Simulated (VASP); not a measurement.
**CaS (Oldhamite) (Fm-3m): thermal expansion**

Aim: the thermal expansion and heat capacity of CaS (Oldhamite) from phonons at several volumes. The start is a cell from a database of measured crystal structures.

Main program and level: VASP 6.6.1; PBEsol; plane waves and PAW (Ca_sv, S).

This is a report of a sequence of runs, with most program output left out.

The database entry behind the starting cell differs from later determinations by our own check (0.1 to 0.3 % short, probably kX units), so it need not match the best structure at ambient conditions.

### Step 1. Starting point

The structure is cubic, space group Fm-3m (No. 225). Conventional cell: a = 5.686 Å, b = 5.686 Å, c = 5.686 Å, α = 90.00°, β = 90.00°, γ = 90.00°. Nearest to Ca lie 6 S at 2.84 Å. Nearest to S lie 6 Ca at 2.84 Å. Farther neighbours and most contacts between anions are not listed.

Structure file:

```xyz
2
Lattice="0.0000 2.8430 2.8430 2.8430 0.0000 2.8430 2.8430 2.8430 0.0000" Properties=species:S:1:pos:R:3 pbc="T T T"
Ca    0.0000    0.0000    0.0000
S     2.8430    2.8430    2.8430
```

### Step 2. Relaxation

The series of volumes is laid round the static minimum, so the cell is relaxed first.

INCAR

```
SYSTEM = CaS
PREC = Accurate
ENCUT = 400
EDIFF = 1E-07
NELM = 100
ISMEAR = 0
SIGMA = 0.05
LREAL = .FALSE.
ALGO = Normal
GGA = PS
NBANDS = 14
LORBIT = 11
LWAVE = .FALSE.
LCHARG = .FALSE.
KPAR = 12
IBRION = 2
NSW = 50
ISIF = 3
EDIFFG = -0.003
```

POSCAR

```
CaS
1.0
    0.0000000000      2.8430000000      2.8430000000
    2.8430000000      0.0000000000      2.8430000000
    2.8430000000      2.8430000000      0.0000000000
Ca S
1 1
Direct
    0.0000000000      0.0000000000      0.0000000000
    0.5000000000      0.5000000000      0.5000000000
```

KPOINTS

```
Automatic mesh
0
Gamma
10 10 10
0 0 0
```

Potentials, in the order of the species: Ca_sv and S (PBE family, release 64).

Started as:

```
$ mpirun -np 12 vasp_std
```

Elapsed: 7.6 s, on 12 MPI ranks of Intel Xeon 6975P-C (Granite Rapids), shared host; peak memory 2.2 GiB; 80 s of CPU time.

The gap is read on the k-mesh alone, so it is an upper bound where the band edges lie off the mesh. The PAW data sets were made with PBE, which is usual practice but a small mismatch for other functionals. The run keeps the 48 symmetry operations of its start, so it cannot find a distortion of lower symmetry.

Step by step:

```csv
step,energy less that of the first step (eV),largest force (eV/Å),pressure (GPa),volume (Å³)
1,0.0000,0.0000,-1.44,45.96
2,-0.0049,0.0000,0.33,44.60
3,-0.0051,0.0000,0.00,44.84
```

```csv
"conventional cell, symmetrised",before,after,change
a (Å),5.686,5.639,-0.8 %
b (Å),5.686,5.639,-0.8 %
c (Å),5.686,5.639,-0.8 %
volume (Å³/atom),22.98,22.42,-2.4 %
```

Final coordinates:

```
Ca S
1.0
     0.00000    2.81970    2.81970
     2.81970    0.00000    2.81970
     2.81970    2.81970    0.00000
Ca S
1 1
Direct
  0.00000 0.00000 0.00000
  0.50000 0.50000 0.50000
```

This step gave:

- SCF cycles: 34
- electrons: 16
- bands: 14
- irreducible k-points: 47
- symmetry operations: 48
- free energy (TOTEN): -10.92 eV
- Fermi energy: 3.147 eV
- pressure: 0.002761 GPa
- metallic: no
- valence top at k: 0, 0, 0
- conduction bottom at k: 0.5, 0.5, 0
- least direct gap at k: 0.5, 0.5, 0
- gap on the k-mesh: 2.161 eV
- least direct gap on the k-mesh: 3.003 eV

### Step 3. Second relaxation

A second run rebuilds the plane-wave basis for the relaxed cell; where the first run showed a metal, it also takes Methfessel-Paxton smearing.

INCAR is that of step 2.

POSCAR

```
CaS
1.0
    0.0000000000      2.8197033113      2.8197033113
    2.8197033113      0.0000000000      2.8197033113
    2.8197033113      2.8197033113      0.0000000000
Ca S
1 1
Direct
    0.0000000000      0.0000000000      0.0000000000
    0.5000000000      0.5000000000      0.5000000000
```

KPOINTS is that of step 2.

Started as:

```
$ mpirun -np 12 vasp_std
```

It took 3.8 s on 12 MPI ranks; peak memory 2 GiB; 36 s of CPU time.

Little changed from the start: no atom moved by 0.005 Å and no cell edge by 0.1 %.

Numbers from this step:

```
SCF cycles : 14
pressure   : 0.005187 GPa
```

### Step 4. Static energy at fixed volume, volume scale 1

Each volume needs its static energy, with shape and atoms relaxed at that volume.

Edit INCAR of step 3 so:

```diff
@@ -3,3 +3,3 @@
 ENCUT = 400
-EDIFF = 1E-07
+EDIFF = 1E-08
 NELM = 100
@@ -16,4 +16,4 @@
 IBRION = 2
-NSW = 50
-ISIF = 3
-EDIFFG = -0.003
+NSW = 30
+ISIF = 4
+EDIFFG = -0.002
```

POSCAR is that of step 3.

KPOINTS is that of step 3.

Started as:

```
$ mpirun -np 12 vasp_std
```

The job ended after 4 s (12 MPI ranks; peak memory 2 GiB; 40 s of CPU time).

Little changed from the start: no atom moved by 0.005 Å and no cell edge by 0.1 %.

Numbers from this step:

```yaml
scf_cycles: 16
pressure: 0.005772 GPa
```

### Step 5. Force constants in the supercell, volume scale 1

System of this step: CaS (Oldhamite). The cell holds 54 atoms: 27 Ca and 27 S. Its edges and angles: a = 11.963 Å, b = 11.963 Å, c = 11.963 Å, α = 60.0°, β = 60.0°, γ = 60.0°. It derives from CaS (Oldhamite), repeated 3×3×3.

Small displacements in a supercell give the force constants. They are interpolated to a mesh of wave vectors without the zone centre, which gives the lowest and highest frequency on that mesh and the vibrational free energy at this volume. The dipole term, which lifts longitudinal modes in polar crystals, is left out.

INCAR

```
SYSTEM = CaS
PREC = Accurate
ENCUT = 400
EDIFF = 1E-07
NELM = 100
ISMEAR = 0
SIGMA = 0.05
LREAL = Auto
ALGO = Normal
GGA = PS
LWAVE = .FALSE.
LCHARG = .FALSE.
KPAR = 4
IBRION = 6
NSW = 1
NFREE = 2
POTIM = 0.015
ISIF = 0
ADDGRID = .TRUE.
```

POSCAR

```
CaS
1.0
    0.0000000000      8.4591099339      8.4591099339
    8.4591099339      0.0000000000      8.4591099339
    8.4591099339      8.4591099339      0.0000000000
Ca S
27 27
Direct
    0.0000000000      0.0000000000      0.0000000000
    0.0000000000      0.0000000000      0.3333333333
    0.0000000000      0.0000000000      0.6666666667
    0.0000000000      0.3333333333      0.0000000000
    0.0000000000      0.3333333333      0.3333333333
    0.0000000000      0.3333333333      0.6666666667
    0.0000000000      0.6666666667      0.0000000000
    0.0000000000      0.6666666667      0.3333333333
    0.0000000000      0.6666666667      0.6666666667
    0.3333333333      0.0000000000      0.0000000000
    0.3333333333      0.0000000000      0.3333333333
    0.3333333333      0.0000000000      0.6666666667
    0.3333333333      0.3333333333      0.0000000000
    0.3333333333      0.3333333333      0.3333333333
    0.3333333333      0.3333333333      0.6666666667
    0.3333333333      0.6666666667      0.0000000000
    0.3333333333      0.6666666667      0.3333333333
    0.3333333333      0.6666666667      0.6666666667
    0.6666666667      0.0000000000      0.0000000000
    0.6666666667      0.0000000000      0.3333333333
    0.6666666667      0.0000000000      0.6666666667
    0.6666666667      0.3333333333      0.0000000000
    0.6666666667      0.3333333333      0.3333333333
    0.6666666667      0.3333333333      0.6666666667
    0.6666666667      0.6666666667      0.0000000000
    0.6666666667      0.6666666667      0.3333333333
    0.6666666667      0.6666666667      0.6666666667
    0.1666666667      0.1666666667      0.1666666667
    0.1666666667      0.1666666667      0.5000000000
    0.1666666667      0.1666666667      0.8333333333
    0.1666666667      0.5000000000      0.1666666667
    0.1666666667      0.5000000000      0.5000000000
    0.1666666667      0.5000000000      0.8333333333
    0.1666666667      0.8333333333      0.1666666667
    0.1666666667      0.8333333333      0.5000000000
    0.1666666667      0.8333333333      0.8333333333
    0.5000000000      0.1666666667      0.1666666667
    0.5000000000      0.1666666667      0.5000000000
    0.5000000000      0.1666666667      0.8333333333
    0.5000000000      0.5000000000      0.1666666667
    0.5000000000      0.5000000000      0.5000000000
    0.5000000000      0.5000000000      0.8333333333
    0.5000000000      0.8333333333      0.1666666667
    0.5000000000      0.8333333333      0.5000000000
    0.5000000000      0.8333333333      0.8333333333
    0.8333333333      0.1666666667      0.1666666667
    0.8333333333      0.1666666667      0.5000000000
    0.8333333333      0.1666666667      0.8333333333
    0.8333333333      0.5000000000      0.1666666667
    0.8333333333      0.5000000000      0.5000000000
    0.8333333333      0.5000000000      0.8333333333
    0.8333333333      0.8333333333      0.1666666667
    0.8333333333      0.8333333333      0.5000000000
    0.8333333333      0.8333333333      0.8333333333
```

KPOINTS

```
Automatic mesh
0
Gamma
2 2 2
0 0 0
```

Started as:

```
$ mpirun -np 12 vasp_std
```

Elapsed: 13 min, on 12 MPI ranks; peak memory 14 GiB.

The last energy, forces, stress and levels in OUTCAR belong to the last displaced cell, not to the cell of POSCAR.

This step gave:

```yaml
electrons: 432
bands: 261
irreducible_k_points: 3
lowest_frequency: 10.16 cm⁻¹
highest_frequency: 316.1 cm⁻¹
zero_point_energy: 36.95 meV/atom
free_energy_300: -4.548 meV/atom
```

The vibrational free energy by temperature:

```csv
temperature (K),vibrational free energy (meV/atom)
0,36.9
40,36.9
80,35.8
120,32.8
160,27.6
200,20.5
240,11.6
280,1.18
320,-10.6
360,-23.6
400,-37.6
440,-52.7
480,-68.6
520,-85.4
560,-103
600,-121
640,-140
680,-160
720,-180
760,-201
800,-222
840,-244
```

### Step 6. Static energy at fixed volume, volume scale 1.02

System of this step: CaS (Oldhamite). It takes space group Fm-3m (No. 225, cubic). Conventional cell: a = 5.677 Å, b = 5.677 Å, c = 5.677 Å, α = 90.00°, β = 90.00°, γ = 90.00°. Ca has 6 S at 2.84 Å nearest. S has 6 Ca at 2.84 Å nearest. Farther neighbours and most contacts between anions are not listed.

INCAR

```
SYSTEM = CaS
PREC = Accurate
ENCUT = 400
EDIFF = 1E-08
NELM = 100
ISMEAR = 0
SIGMA = 0.05
LREAL = .FALSE.
ALGO = Normal
GGA = PS
NBANDS = 14
LORBIT = 11
LWAVE = .FALSE.
LCHARG = .FALSE.
KPAR = 12
IBRION = 2
NSW = 30
ISIF = 4
EDIFFG = -0.002
```

POSCAR

```
CaS
1.0
    0.0000000000      2.8383773874      2.8383773874
    2.8383773874      0.0000000000      2.8383773874
    2.8383773874      2.8383773874      0.0000000000
Ca S
1 1
Direct
    0.0000000000      0.0000000000      0.0000000000
    0.5000000000      0.5000000000      0.5000000000
```

KPOINTS

```
Automatic mesh
0
Gamma
10 10 10
0 0 0
```

Started as:

```
$ mpirun -np 12 vasp_std
```

Wall time 2.8 s (12 MPI ranks); peak memory 2 GiB; 27 s of CPU time.

Little changed from the start: no atom moved by 0.005 Å and no cell edge by 0.1 %.

### Step 7. Force constants in the supercell, volume scale 1.02

System of this step: CaS (Oldhamite). The cell holds 54 atoms: 27 Ca and 27 S. Its edges and angles: a = 12.042 Å, b = 12.042 Å, c = 12.042 Å, α = 60.0°, β = 60.0°, γ = 60.0°. It derives from CaS (Oldhamite), repeated 3×3×3.

INCAR

```
SYSTEM = CaS
PREC = Accurate
ENCUT = 400
EDIFF = 1E-07
NELM = 100
ISMEAR = 0
SIGMA = 0.05
LREAL = Auto
ALGO = Normal
GGA = PS
LWAVE = .FALSE.
LCHARG = .FALSE.
KPAR = 4
IBRION = 6
NSW = 1
NFREE = 2
POTIM = 0.015
ISIF = 0
ADDGRID = .TRUE.
```

POSCAR

```
CaS
1.0
    0.0000000000      8.5151321622      8.5151321622
    8.5151321622      0.0000000000      8.5151321622
    8.5151321622      8.5151321622      0.0000000000
Ca S
27 27
Direct
    0.0000000000      0.0000000000      0.0000000000
    0.0000000000      0.0000000000      0.3333333333
    0.0000000000      0.0000000000      0.6666666667
    0.0000000000      0.3333333333      0.0000000000
    0.0000000000      0.3333333333      0.3333333333
    0.0000000000      0.3333333333      0.6666666667
    0.0000000000      0.6666666667      0.0000000000
    0.0000000000      0.6666666667      0.3333333333
    0.0000000000      0.6666666667      0.6666666667
    0.3333333333      0.0000000000      0.0000000000
    0.3333333333      0.0000000000      0.3333333333
    0.3333333333      0.0000000000      0.6666666667
    0.3333333333      0.3333333333      0.0000000000
    0.3333333333      0.3333333333      0.3333333333
    0.3333333333      0.3333333333      0.6666666667
    0.3333333333      0.6666666667      0.0000000000
    0.3333333333      0.6666666667      0.3333333333
    0.3333333333      0.6666666667      0.6666666667
    0.6666666667      0.0000000000      0.0000000000
    0.6666666667      0.0000000000      0.3333333333
    0.6666666667      0.0000000000      0.6666666667
    0.6666666667      0.3333333333      0.0000000000
    0.6666666667      0.3333333333      0.3333333333
    0.6666666667      0.3333333333      0.6666666667
    0.6666666667      0.6666666667      0.0000000000
    0.6666666667      0.6666666667      0.3333333333
    0.6666666667      0.6666666667      0.6666666667
    0.1666666667      0.1666666667      0.1666666667
    0.1666666667      0.1666666667      0.5000000000
    0.1666666667      0.1666666667      0.8333333333
    0.1666666667      0.5000000000      0.1666666667
    0.1666666667      0.5000000000      0.5000000000
    0.1666666667      0.5000000000      0.8333333333
    0.1666666667      0.8333333333      0.1666666667
    0.1666666667      0.8333333333      0.5000000000
    0.1666666667      0.8333333333      0.8333333333
    0.5000000000      0.1666666667      0.1666666667
    0.5000000000      0.1666666667      0.5000000000
    0.5000000000      0.1666666667      0.8333333333
    0.5000000000      0.5000000000      0.1666666667
    0.5000000000      0.5000000000      0.5000000000
    0.5000000000      0.5000000000      0.8333333333
    0.5000000000      0.8333333333      0.1666666667
    0.5000000000      0.8333333333      0.5000000000
    0.5000000000      0.8333333333      0.8333333333
    0.8333333333      0.1666666667      0.1666666667
    0.8333333333      0.1666666667      0.5000000000
    0.8333333333      0.1666666667      0.8333333333
    0.8333333333      0.5000000000      0.1666666667
    0.8333333333      0.5000000000      0.5000000000
    0.8333333333      0.5000000000      0.8333333333
    0.8333333333      0.8333333333      0.1666666667
    0.8333333333      0.8333333333      0.5000000000
    0.8333333333      0.8333333333      0.8333333333
```

KPOINTS

```
Automatic mesh
0
Gamma
2 2 2
0 0 0
```

Started as:

```
$ mpirun -np 12 vasp_std
```

Run time: 12 min. Hardware: 12 MPI ranks; peak memory 14 GiB.

Table of vibrational free energy by temperature:

```csv
temperature (K),vibrational free energy (meV/atom)
0,35.8
40,35.7
80,34.6
120,31.4
160,26.0
200,18.6
240,9.38
280,-1.33
320,-13.4
360,-26.7
400,-41.1
440,-56.4
480,-72.7
520,-89.8
560,-108
600,-126
640,-146
680,-166
720,-186
760,-207
800,-229
840,-251
```

### Step 8. Static energy at fixed volume, volume scale 1.04

System of this step: CaS (Oldhamite). Symmetry: Fm-3m, No. 225, cubic system. The conventional cell has a = 5.714 Å, b = 5.714 Å, c = 5.714 Å, α = 90.00°, β = 90.00°, γ = 90.00°. Ca has 6 S at 2.86 Å nearest. S has 6 Ca at 2.86 Å nearest. Farther neighbours and most contacts between anions are not listed.

INCAR

```
SYSTEM = CaS
PREC = Accurate
ENCUT = 400
EDIFF = 1E-08
NELM = 100
ISMEAR = 0
SIGMA = 0.05
LREAL = .FALSE.
ALGO = Normal
GGA = PS
NBANDS = 14
LORBIT = 11
LWAVE = .FALSE.
LCHARG = .FALSE.
KPAR = 12
IBRION = 2
NSW = 30
ISIF = 4
EDIFFG = -0.002
```

POSCAR

```
CaS
1.0
    0.0000000000      2.8568089258      2.8568089258
    2.8568089258      0.0000000000      2.8568089258
    2.8568089258      2.8568089258      0.0000000000
Ca S
1 1
Direct
    0.0000000000      0.0000000000      0.0000000000
    0.5000000000      0.5000000000      0.5000000000
```

KPOINTS

```
Automatic mesh
0
Gamma
10 10 10
0 0 0
```

Started as:

```
$ mpirun -np 12 vasp_std
```

The job ended after 2.6 s (12 MPI ranks; peak memory 2 GiB).

Little changed from the start: no atom moved by 0.005 Å and no cell edge by 0.1 %.

### Step 9. Force constants in the supercell, volume scale 1.04

System of this step: CaS (Oldhamite). The cell holds 54 atoms: 27 Ca and 27 S. Its edges and angles: a = 12.120 Å, b = 12.120 Å, c = 12.120 Å, α = 60.0°, β = 60.0°, γ = 60.0°. It derives from CaS (Oldhamite), repeated 3×3×3.

INCAR

```
SYSTEM = CaS
PREC = Accurate
ENCUT = 400
EDIFF = 1E-07
NELM = 100
ISMEAR = 0
SIGMA = 0.05
LREAL = Auto
ALGO = Normal
GGA = PS
LWAVE = .FALSE.
LCHARG = .FALSE.
KPAR = 4
IBRION = 6
NSW = 1
NFREE = 2
POTIM = 0.015
ISIF = 0
ADDGRID = .TRUE.
```

POSCAR

```
CaS
1.0
    0.0000000000      8.5704267774      8.5704267774
    8.5704267774      0.0000000000      8.5704267774
    8.5704267774      8.5704267774      0.0000000000
Ca S
27 27
Direct
    0.0000000000      0.0000000000      0.0000000000
    0.0000000000      0.0000000000      0.3333333333
    0.0000000000      0.0000000000      0.6666666667
    0.0000000000      0.3333333333      0.0000000000
    0.0000000000      0.3333333333      0.3333333333
    0.0000000000      0.3333333333      0.6666666667
    0.0000000000      0.6666666667      0.0000000000
    0.0000000000      0.6666666667      0.3333333333
    0.0000000000      0.6666666667      0.6666666667
    0.3333333333      0.0000000000      0.0000000000
    0.3333333333      0.0000000000      0.3333333333
    0.3333333333      0.0000000000      0.6666666667
    0.3333333333      0.3333333333      0.0000000000
    0.3333333333      0.3333333333      0.3333333333
    0.3333333333      0.3333333333      0.6666666667
    0.3333333333      0.6666666667      0.0000000000
    0.3333333333      0.6666666667      0.3333333333
    0.3333333333      0.6666666667      0.6666666667
    0.6666666667      0.0000000000      0.0000000000
    0.6666666667      0.0000000000      0.3333333333
    0.6666666667      0.0000000000      0.6666666667
    0.6666666667      0.3333333333      0.0000000000
    0.6666666667      0.3333333333      0.3333333333
    0.6666666667      0.3333333333      0.6666666667
    0.6666666667      0.6666666667      0.0000000000
    0.6666666667      0.6666666667      0.3333333333
    0.6666666667      0.6666666667      0.6666666667
    0.1666666667      0.1666666667      0.1666666667
    0.1666666667      0.1666666667      0.5000000000
    0.1666666667      0.1666666667      0.8333333333
    0.1666666667      0.5000000000      0.1666666667
    0.1666666667      0.5000000000      0.5000000000
    0.1666666667      0.5000000000      0.8333333333
    0.1666666667      0.8333333333      0.1666666667
    0.1666666667      0.8333333333      0.5000000000
    0.1666666667      0.8333333333      0.8333333333
    0.5000000000      0.1666666667      0.1666666667
    0.5000000000      0.1666666667      0.5000000000
    0.5000000000      0.1666666667      0.8333333333
    0.5000000000      0.5000000000      0.1666666667
    0.5000000000      0.5000000000      0.5000000000
    0.5000000000      0.5000000000      0.8333333333
    0.5000000000      0.8333333333      0.1666666667
    0.5000000000      0.8333333333      0.5000000000
    0.5000000000      0.8333333333      0.8333333333
    0.8333333333      0.1666666667      0.1666666667
    0.8333333333      0.1666666667      0.5000000000
    0.8333333333      0.1666666667      0.8333333333
    0.8333333333      0.5000000000      0.1666666667
    0.8333333333      0.5000000000      0.5000000000
    0.8333333333      0.5000000000      0.8333333333
    0.8333333333      0.8333333333      0.1666666667
    0.8333333333      0.8333333333      0.5000000000
    0.8333333333      0.8333333333      0.8333333333
```

KPOINTS

```
Automatic mesh
0
Gamma
2 2 2
0 0 0
```

Started as:

```
$ mpirun -np 12 vasp_std
```

It took 11 min on 12 MPI ranks; peak memory 14 GiB; 2.2 h of CPU time.

Table of vibrational free energy by temperature:

```csv
temperature (K),vibrational free energy (meV/atom)
0,34.6
40,34.5
80,33.3
120,29.9
160,24.3
200,16.6
240,7.10
280,-3.92
320,-16.3
360,-29.9
400,-44.6
440,-60.3
480,-76.9
520,-94.4
560,-113
600,-132
640,-151
680,-171
720,-192
760,-214
800,-236
840,-258
```

### Step 10. Static energy at fixed volume, volume scale 0.98

System of this step: CaS (Oldhamite). The structure is cubic, space group Fm-3m (No. 225). The conventional cell has a = 5.602 Å, b = 5.602 Å, c = 5.602 Å, α = 90.00°, β = 90.00°, γ = 90.00°. Nearest to Ca lie 6 S at 2.80 Å. S has 6 Ca at 2.80 Å nearest. Farther neighbours and most contacts between anions are not listed.

INCAR

```
SYSTEM = CaS
PREC = Accurate
ENCUT = 400
EDIFF = 1E-08
NELM = 100
ISMEAR = 0
SIGMA = 0.05
LREAL = .FALSE.
ALGO = Normal
GGA = PS
NBANDS = 14
LORBIT = 11
LWAVE = .FALSE.
LCHARG = .FALSE.
KPAR = 12
IBRION = 2
NSW = 30
ISIF = 4
EDIFFG = -0.002
```

POSCAR

```
CaS
1.0
    0.0000000000      2.8007785578      2.8007785578
    2.8007785578      0.0000000000      2.8007785578
    2.8007785578      2.8007785578      0.0000000000
Ca S
1 1
Direct
    0.0000000000      0.0000000000      0.0000000000
    0.5000000000      0.5000000000      0.5000000000
```

KPOINTS

```
Automatic mesh
0
Gamma
10 10 10
0 0 0
```

Started as:

```
$ mpirun -np 12 vasp_std
```

Wall time 3 s (12 MPI ranks); peak memory 2 GiB; 28 s of CPU time.

Little changed from the start: no atom moved by 0.005 Å and no cell edge by 0.1 %.

[end of part 1 of 2]

[Lines on the potential files, build, host, timing and source positions are cut from VASP's logs without a mark.]

[Logs are printed without paths, hosts, clocks, repeated set-up lines and the standing remarks that a program may print on its own settings, such as how far it seeks lower states.]

[Hosts, paths, dates, database ids (printed as entryN), source tags and the programs' standing remarks are cut or masked in the printed files.]

[In band tables of VASP the shares of atoms and orbitals are scaled to a sum of 1 inside the atoms' spheres.]
